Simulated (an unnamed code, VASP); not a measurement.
# Two plane-wave programs on Sr2SO

```
Sr S O
1.0
     4.04324    0.00000    0.00000
     0.00000    4.04324    0.00000
     0.00000    0.00000    5.71800
Sr S O
2 1 1
Cartesian
  0.0000 0.0000 0.0000
  2.0216 2.0216 2.8590
  0.0000 0.0000 2.8590
  1.9156 1.9156 0.0000
```

Change from the starting cell: all O atoms moved +0.150 Å, as atom 4 towards its neighbour atom 1 (Sr) at 2.859 Å.

Alike in both runs: task single point; functional LDA; k mesh 8 × 8 × 6; occupations gaussian, width 0.05 eV; no spin polarisation.

|  | VASP | unnamed code |
| --- | --- | --- |
| version | VASP 6.6.1 | unnamed code |
| potentials or method | VASP PAW LDA potentials, release 64 (Sr_sv, S, O) | scalar-relativistic, plane waves, PAW |
| plane-wave cutoff (eV) | 520 | 420 |
| valence electrons in the cell | 32 | 32 |

|  | VASP | unnamed code | unnamed code less VASP |
| --- | --- | --- | --- |
| gap on the k mesh at the Fermi level (eV) | 2.16 | 2.19 | +0.028 |
| least direct gap on the mesh (eV) | 2.16 | 2.19 | +0.028 |
| pressure (GPa) | -4.4 | -4.7 | -0.27 |
| largest component of the traceless stress (GPa) | 0.08 | 0.07 | -0.005 |
| rms of the force components (eV/Å) | 0.082 | 0.084 | +0.0020 |

Atom by atom the forces differ by 0.003 eV/Å (rms over components).

A k mesh can miss the band edges.

How long it took:

- unnamed code: 6.9 s of wall time on 1 thread (processor not recorded), started by `dft run input.yaml --threads 1 --pin off --max-ram 1228MiB --backend cpu --events-out ev --progress --plain --runs-dir out`.

Each run was timed once on a shared host, so it is rough. A run may also have computed things that aren't shown. The unnamed code was a development build.
